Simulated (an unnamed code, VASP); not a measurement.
# GeP2O7 (P-1): VASP beside the unnamed code, part 2 of 2

One calculation is typed for both programs; each brings its own data sets. How far apart do they land? The cell is taken from a series of runs on this material, whose earlier steps may have relaxed, scaled, displaced or heated it; both programs get it as it stands.

VASP 6.6.1 and the unnamed code.

So far: The structure; VASP: relaxation of cell and atoms, PBEsol.

**3. The unnamed code: relaxation of cell and atoms, PBEsol**

Level of this step: the unnamed code beside VASP: Kohn-Sham DFT, plane waves, PBEsol (unnamed code).

The unnamed code runs on its default PAW (the set named soft_2) files.

The same cell, functional and mesh now go to the unnamed code.

input.yaml

```yaml
crystal:
  lattice:
    - [4.6691582, 0.0, 0.0]
    - [-1.782004, 6.4961847, 0.0]
    - [-0.3905933, -0.3212918, 7.7407353]
  atoms:
    - { symbol: Ge, position: [0.5, 0.5, 0.5] }
    - { symbol: Ge, position: [0.0, 0.0, 0.0] }
    - { symbol: P, position: [0.88779733, 0.25403945, 0.31066606] }
    - { symbol: P, position: [0.11220267, 0.74596055, 0.68933394] }
    - { symbol: P, position: [0.4787908, 0.86059418, 0.2373239] }
    - { symbol: P, position: [0.5212092, 0.13940582, 0.7626761] }
    - { symbol: O, position: [0.20679274, 0.93503941, 0.19257554] }
    - { symbol: O, position: [0.79320726, 0.06496059, 0.80742446] }
    - { symbol: O, position: [0.15423932, 0.29497986, 0.43812973] }
    - { symbol: O, position: [0.84576068, 0.70502014, 0.56187027] }
    - { symbol: O, position: [0.69498402, 0.0332218, 0.36245231] }
    - { symbol: O, position: [0.30501598, 0.9667782, 0.63754769] }
    - { symbol: O, position: [0.30028732, 0.59558132, 0.67453637] }
    - { symbol: O, position: [0.69971268, 0.40441868, 0.32546363] }
    - { symbol: O, position: [0.61503702, 0.32882416, 0.65875744] }
    - { symbol: O, position: [0.38496298, 0.67117584, 0.34124256] }
    - { symbol: O, position: [0.04254889, 0.76667187, 0.87710889] }
    - { symbol: O, position: [0.95745111, 0.23332813, 0.12289111] }
    - { symbol: O, position: [0.35203652, 0.16724236, 0.91921924] }
    - { symbol: O, position: [0.64796348, 0.83275764, 0.08078076] }
basis:
  ecutwfc: 420
  xc_grid: 2
hamiltonian:
  xc: pbesol
kpoints:
  mp_grid: { grid: [6, 5, 4] }
scf:
  occupations: { method: fixed }
  max_iter: 100
relax:
  f_tol: 0.005
  max_steps: 60
  cell: {}
output:
  forces: true
  stress: true
checkpoint:
  write: "../cell.run"
  compress: false
  write_wavefunctions: false
  write_every: 100000
```

Started as:

```sh
dft run input.yaml --threads 4 --pin off --max-ram 7536MiB --backend cpu --events-out ev --progress --plain --runs-dir out
```

Numbers of over 12 decimals in the logs are rounded to 6 here.

The program printed:

```text
Engine: dft, aarch64-unknown-linux-gnu
Pseudopotentials: kind: paw
Pseudopotential: Ge, paw, valence charge 14, recommended cutoff 420 eV (normal), Ge.paw
Pseudopotential: P, paw, valence charge 5, recommended cutoff 420 eV (normal), P.paw
Pseudopotential: O, paw, valence charge 6, recommended cutoff 420 eV (normal), O.paw
Functional definition: PBEsol
  exchange = pbesol_x
  correlation = pbesol_c
Crystal: 20 atoms, lattice volume = 234.790 Å³
Basis set: ecut = 420 eV, 4575 PW (Γ), exchange–correlation on 64×96×108 points (8 copies of the dense FFT grid, shifted against one another)
Bands: 86, of which v1, the nominal top of the filled ones, is band 66 counted from 1 (65 counted from 0)
Symmetry: 2 space group operations
Space group: P-1 (ITA 2), of the structure as read, at distance tolerance 6.2e-5 Å
k-points: 62 of 120
Non-local potential: Ge, projectors of the file, l = 0: 2, l = 1: 2, l = 2: 3, l = 3: 1
Non-local potential: P, projectors of the file, l = 0: 2, l = 1: 2, l = 2: 2
Non-local potential: O, projectors of the file, l = 0: 2, l = 1: 2, l = 2: 1
PAW form: soft (Blöchl's): semilocal exchange-correlation on the pseudo side does not see the compensation charge
PAW frozen core: Ge, regenerated for the run's functional, and the local potential with it (the file was generated under x = pbe(κ = 0.804, μ = 0.219515), c = pbe(β = 0.066725))
PAW frozen core: P, regenerated for the run's functional, and the local potential with it (the file was generated under x = pbe(κ = 0.804, μ = 0.219515), c = pbe(β = 0.066725))
PAW frozen core: O, regenerated for the run's functional, and the local potential with it (the file was generated under x = pbe(κ = 0.804, μ = 0.219515), c = pbe(β = 0.066725))
PAW one-centre angular grid: Ge, 590 points (default); XC on 64 Gauss nodes
PAW one-centre angular grid: P, 110 points (default); XC on 64 Gauss nodes
PAW one-centre angular grid: O, 110 points (default); XC on 64 Gauss nodes
Initial density: superposition of atomic densities (neutral atoms: chi_scale 0, normalization atom), corrected by the library's trained network
Initial wavefunctions: pseudopotential atomic-orbital guess
Functional: x = pbesol(κ = 0.804, μ = 0.123457), c = pbesol(β = 0.046)
SCF iter   1: F=—  HF=-19324.968035 eV  |F-HF|=—  |Δ(HF+E_count)|=         —  Δρ=1.25e-2  dr2=2.79e-1  ethr=1.77e-3  ⟨swp⟩=5.4  Hψ=20104  notcnv=0  defer=1116
preconditioner: auto → Resta (q_TF=auto, 2.479 Å⁻¹)  ε∞=3.0  [insulator: Δε(μ)=4.225 eV  Ē_g=19.469 eV  n_scr=58 (ndim 8)  ℏωp=27.8 eV  f_vac=0.165  ε∞_Penn≈3.0]
SCF iter   2: F=—  HF=-19324.887206 eV  |F-HF|=—  |Δ(HF+E_count)|=   8.08e-2  Δρ=2.02e-3  dr2=5.61e-3  ethr=2.11e-4  ⟨swp⟩=3.0  Hψ=8541  notcnv=0  defer=1116
SCF iter   3: F=—  HF=-19324.887303 eV  |F-HF|=—  |Δ(HF+E_count)|=   9.70e-5  Δρ=9.28e-4  dr2=1.75e-3  ethr=4.25e-6  ⟨swp⟩=2.5  Hψ=8833  notcnv=0  defer=744
automatic band count: iteration 3 solves 80 bands in place of 86: the levels show a gap, and the empty bands left out lie too high to hold charge; the band table lists the bands solved (type scf.n_extra_bands for more)
SCF iter   4: F=—  HF=-19324.887573 eV  |F-HF|=—  |Δ(HF+E_count)|=   2.70e-4  Δρ=4.05e-4  dr2=2.61e-4  ethr=1.32e-6  ⟨swp⟩=2.5  Hψ=7036  notcnv=0  defer=744
SCF iter   5: F=—  HF=-19324.887561 eV  |F-HF|=—  |Δ(HF+E_count)|=   1.17e-5  Δρ=9.95e-5  dr2=2.14e-5  ethr=1.98e-7  ⟨swp⟩=2.0  Hψ=8465  notcnv=0  defer=744
SCF iter   6: F=—  HF=-19324.888012 eV  |F-HF|=—  |Δ(HF+E_count)|=   4.50e-4  Δρ=5.35e-5  dr2=5.89e-6  ethr=1.62e-8  ⟨swp⟩=2.4  Hψ=9257  notcnv=0  defer=743
SCF iter   7: F=—  HF=-19324.888012 eV  |F-HF|=—  |Δ(HF+E_count)|=   2.36e-7  Δρ=1.57e-5  dr2=5.96e-7  ethr=4.46e-9  ⟨swp⟩=2.0  Hψ=8630  notcnv=0  defer=743
SCF iter   8: F=—  HF=-19324.888012 eV  |F-HF|=—  |Δ(HF+E_count)|=   5.91e-7  Δρ=8.02e-6  dr2=1.36e-7  ethr=7.58e-11  ⟨swp⟩=6.2  Hψ=19998  notcnv=0
SCF iter   9: F=-19324.888012 eV  HF=-19324.888012 eV  |F-HF|=1.92e-8  |Δ(HF+E_count)|=   4.31e-8  Δρ=2.58e-6  dr2=1.96e-8  ethr=7.58e-11  ⟨swp⟩=5.0  Hψ=17167  notcnv=0
SCF 1 converged in 9 iterations: F = -19324.888012 eV  dr2 = 1.96e-8
  greatest PAW one-centre occupation: 0.999 electrons in one spin orbital (limit 2), on the Ge atom at site 0 (counted from 0), in its partial waves of l = 2
relax step   1: F+E_penalty+E_count = -19324.88801248 eV  Δ(F+E_penalty+E_count) = +0.000e0 eV  max|allowed force component| = 5.271e-1 eV/Å  Δτ_max = 0.0000 Å  P = +4.086 GPa  Ω = 234.790 Å³  (9 SCF iters, dr2 threshold 1.00e-7 eV, accepted)
[...]
relax step   8: F+E_penalty+E_count = -19324.96176385 eV  Δ(F+E_penalty+E_count) = -1.368e-2 eV  max|allowed force component| = 1.768e-3 eV/Å  Δτ_max = 0.0000 Å  P = +0.105 GPa  Ω = 237.489 Å³  stress off target by 1.20e-1 GPa  SCF on the basis re-selected at this cell (its energy is not comparable with the rows above)  (6 SCF iters)
[...]
relax step   9: F+E_penalty+E_count = -19324.96057771 eV  Δ(F+E_penalty+E_count) = +1.186e-3 eV  max|allowed force component| = 2.827e-3 eV/Å  Δτ_max = 0.0025 Å  P = +0.003 GPa  Ω = 237.757 Å³  energy of the carried Pulay correction = -1.282e-3 eV  (6 SCF iters, dr2 threshold 3.59e-8 eV, accepted)
[...]
relax step  10: F+E_penalty+E_count = -19324.96192924 eV  Δ(F+E_penalty+E_count) = -1.352e-3 eV  max|allowed force component| = 2.825e-3 eV/Å  Δτ_max = 0.0000 Å  P = +0.008 GPa  Ω = 237.757 Å³  stress off target by 1.73e-2 GPa  SCF on the basis re-selected at this cell (its energy is not comparable with the rows above)  (5 SCF iters)
basis re-selected at this cell: Δ(F+E_penalty+E_count) = -1.352e-3 eV, ΔP = +0.005 GPa vs the last step (what re-selecting the basis moved, of the pressure what is left beyond the Pulay correction that the steps carried, after the strain that the cell walked since its last selection, with what the two solves' SCF thresholds leave and, on support functions, any second-order correction that the steps lacked; it is no m [...]
SCF converged after 5 iterations
Free energy (F): -19324.961929 eV
Harris-Foulkes:  -19324.961929 eV  (|F-HF|=3.02e-10)
Internal energy: -19324.961929 eV  (E = F + TS)
E sigma→0 (E₀):  -19324.961929 eV
Fermi energy:    3.793473 eV
--- Per-component energies (eV) ---
  E_band       = -812.264277
  E_kinetic    = 3017.871881
  E_local      = -13284.116893  (includes V_loc(G=0)·N_el)
  E_nonlocal   = 1657.429020
  E_hartree    = 5340.067987
  E_xc         = -1418.309865
  E_vxc        = -1687.582997  (∫ρ·V_xc dr)
  E_paw        = -8333.395293  (= ΣΔE_a)
  E_vpaw       = -1196.037853  (= ΣTr[D̂ρ^β])
  E_aug_tail   = 0.035791  (compensation charges beyond the density's cutoff)
  E_ewald      = -6307.058844
  E_core_change = 2.514287  (= ΣΔE_core)
  E_smearing   = -0.000000  (= −TS)
  E_closure    = 0.000000  (closes the sum)
  Σ components = -19324.961929   (vs F -19324.961929, Δ=0.00e0)
--- Forces (eV/Å), atoms counted from 1 ---
  atom   1  Ge     0.00000000     0.00000000     0.00000000
  atom   2  Ge     0.00000000     0.00000000     0.00000000
  atom   3  P      0.00159786    -0.00259196     0.00092993
  atom   4  P     -0.00159786     0.00259196    -0.00092993
  atom   5  P      0.00095238     0.00093009     0.00035794
  atom   6  P     -0.00095238    -0.00093009    -0.00035794
  atom   7  O     -0.00234777     0.00087952    -0.00108324
  atom   8  O      0.00234777    -0.00087952     0.00108324
  atom   9  O     -0.00058286     0.00052261    -0.00126951
  atom  10  O      0.00058286    -0.00052261     0.00126951
  atom  11  O     -0.00086146    -0.00059071     0.00108652
  atom  12  O      0.00086146     0.00059071    -0.00108652
  atom  13  O      0.00234813    -0.00146106    -0.00150665
  atom  14  O     -0.00234813     0.00146106     0.00150665
  atom  15  O     -0.00074709     0.00094637    -0.00131004
  atom  16  O      0.00074709    -0.00094637     0.00131004
  atom  17  O     -0.00168929     0.00079601     0.00165377
  atom  18  O      0.00168929    -0.00079601    -0.00165377
  atom  19  O     -0.00282543    -0.00051452     0.00108038
  atom  20  O      0.00282543     0.00051452    -0.00108038
  max |Σ_I F_I| component: 0.00e0 eV/Å
--- Stress (GPa, compression-positive) ---
        0.006301       0.009065      -0.002492
        0.009055       0.007538      -0.001955
       -0.002493      -0.001963       0.009961
  P = ⅓ Tr σ = 0.0079 GPa (0.079 kbar)
--- Relaxed structure (8 steps of the walk, 8 accepted, 2 SCFs on fresh bases) ---
  F+E_penalty+E_count = -19324.96192924 eV   max|allowed force component| = 2.825e-3 eV/Å   (the final SCF, on the basis selected at the relaxed cell)
  cell:  # Å, volume = 237.7571 Å³
    - [4.683840, 0.00270729, 0.00286913]
    - [-1.783841, 6.528703, -0.00468871]
    - [-0.387251, -0.327460, 7.773789]
  atoms:
    - { symbol: Ge, position: [0.5, 0.500000, 0.5] }
    - { symbol: Ge, position: [0.0, 0.0, 0.0] }
    - { symbol: P, position: [0.887720, 0.253895, 0.310687] }
    - { symbol: P, position: [0.112280, 0.746105, 0.689313] }
    - { symbol: P, position: [0.479586, 0.861126, 0.237123] }
    - { symbol: P, position: [0.520414, 0.138874, 0.762877] }
    - { symbol: O, position: [0.205511, 0.935858, 0.193588] }
    - { symbol: O, position: [0.794489, 0.064142, 0.806412] }
    - { symbol: O, position: [0.154246, 0.294503, 0.439417] }
    - { symbol: O, position: [0.845754, 0.705497, 0.560583] }
    - { symbol: O, position: [0.696347, 0.032583, 0.364101] }
    - { symbol: O, position: [0.303653, 0.967417, 0.635899] }
    - { symbol: O, position: [0.302396, 0.595298, 0.676065] }
    - { symbol: O, position: [0.697604, 0.404702, 0.323935] }
    - { symbol: O, position: [0.617325, 0.329339, 0.659060] }
    - { symbol: O, position: [0.382675, 0.670661, 0.340940] }
    - { symbol: O, position: [0.043124, 0.765849, 0.878157] }
    - { symbol: O, position: [0.956876, 0.234151, 0.121843] }
    - { symbol: O, position: [0.352039, 0.168208, 0.920518] }
    - { symbol: O, position: [0.647961, 0.831792, 0.079482] }
```

Run time: 3.2 min. Hardware: 4 threads of Arm Neoverse V1, shared host; peak memory 1.3 GiB.

**4. Comparison**

Known differences besides the potentials themselves: fixed occupations in the unnamed code, narrow Gaussian smearing in VASP; the cutoff is 420 eV in the unnamed code and 600 eV in VASP; the unnamed code makes its cores anew for this functional, VASP keeps those of its PBE data sets; the unnamed code adds a Pulay correction to the stress that steers its cell, VASP none. Total energies have different zeros and are not compared.

Both answers:

```csv
quantity,unnamed code,VASP,difference
volume (Å³),237.76,237.13,+0.27 %
"edge a after relaxation, in the typed setting (Å)",4.684,4.681,+0.05 %
"edge b after relaxation, in the typed setting (Å)",6.768,6.759,+0.13 %
"edge c after relaxation, in the typed setting (Å)",7.790,7.785,+0.07 %
```

**5. Results**

```
difference in volume (relaxation of cell and atoms, PBEsol) : 0.27 %
```

In words: The difference in volume is 0.27 % (relaxation of cell and atoms, PBEsol), within the 1.2 % picked in this series as the mark of a large difference, as far as the stopping tolerances let one tell. Such differences can come from data sets, numerical settings and the points named under the comparisons, not from the functional's error against experiment.

[Lines on the potential files, build, host, timing and source positions are cut from VASP's logs without a mark.]

[Logs are printed without paths, hosts, clocks, repeated set-up lines and the standing remarks that a program may print on its own settings, such as how far it seeks lower states.]

[Hosts, paths, dates, database ids (printed as entryN), source tags and the programs' standing remarks are cut or masked in the printed files.]

[VASP runs that did not converge can be left out without a line of their own.]
